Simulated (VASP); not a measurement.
Ca7H12Cl2, 21 atoms in the cell. It takes space group P-6 (No. 174, hexagonal). Conventional cell: a = 9.324 Å, b = 9.324 Å, c = 3.682 Å, α = 90.00°, β = 90.00°, γ = 120.00°. Ca (site symmetry -6) has 9 H at 2.23 to 2.53 Å as nearest neighbours. Ca (site symmetry m) is surrounded by 5 H at 2.23 to 2.36 Å. Ca (site symmetry m) has 7 H at 2.30 to 2.41 Å as nearest neighbours. H (site symmetry m) has 4 Ca at 2.23 to 2.30 Å and 1 H at 2.53 Å as nearest neighbours. H (site symmetry m) is surrounded by 4 Ca at 2.34 to 2.37 Å and 1 H at 2.53 Å. H (site symmetry m) has 5 Ca at 2.38 to 2.63 Å and 3 H at 2.68 to 2.72 Å as nearest neighbours. Around H (site symmetry m) lie 4 Ca at 2.28 to 2.41 Å. Cl (site symmetry -6) has 6 Ca at 2.96 Å and 12 H at 3.06 to 3.32 Å as nearest neighbours. The cell comes from a database or a generator and needn't be the stable form of this composition.

* Program: VASP 6.6.1
* Task: single point
* Functional: PBE
* Potentials or basis: VASP PAW PBE potentials, release 64 (Ca_sv, H, Cl)
* Cutoff: 520 eV
* k mesh: 3 × 3 × 6
* Occupations: gaussian, width 0.02 eV
* Spin: no spin polarisation
* Dipole correction: no
* Further INCAR settings: LREAL = Auto; ALGO = Normal; EDIFF = 1e-06; NBANDS = 64

Potentials or basis: VASP PAW PBE potentials, release 64 (Ca_sv, H, Cl).

Launch:

```bash
$ cat potpaw_PBE.64/Ca_sv/POTCAR potpaw_PBE.64/H/POTCAR potpaw_PBE.64/Cl/POTCAR > POTCAR
$ mpirun -np 1 vasp_std > vasp.out
```

Hardware: 1 thread of Intel(R) Xeon(R) 6975P-C (Granite Rapids) (shared host).

Q: Estimate the wall time of this run.

A: It took 6.4 min on 1 thread of Intel(R) Xeon(R) 6975P-C (Granite Rapids), with other jobs on the host, peak memory 0.4 GiB. Counts: scf iterations 18, k points 12.
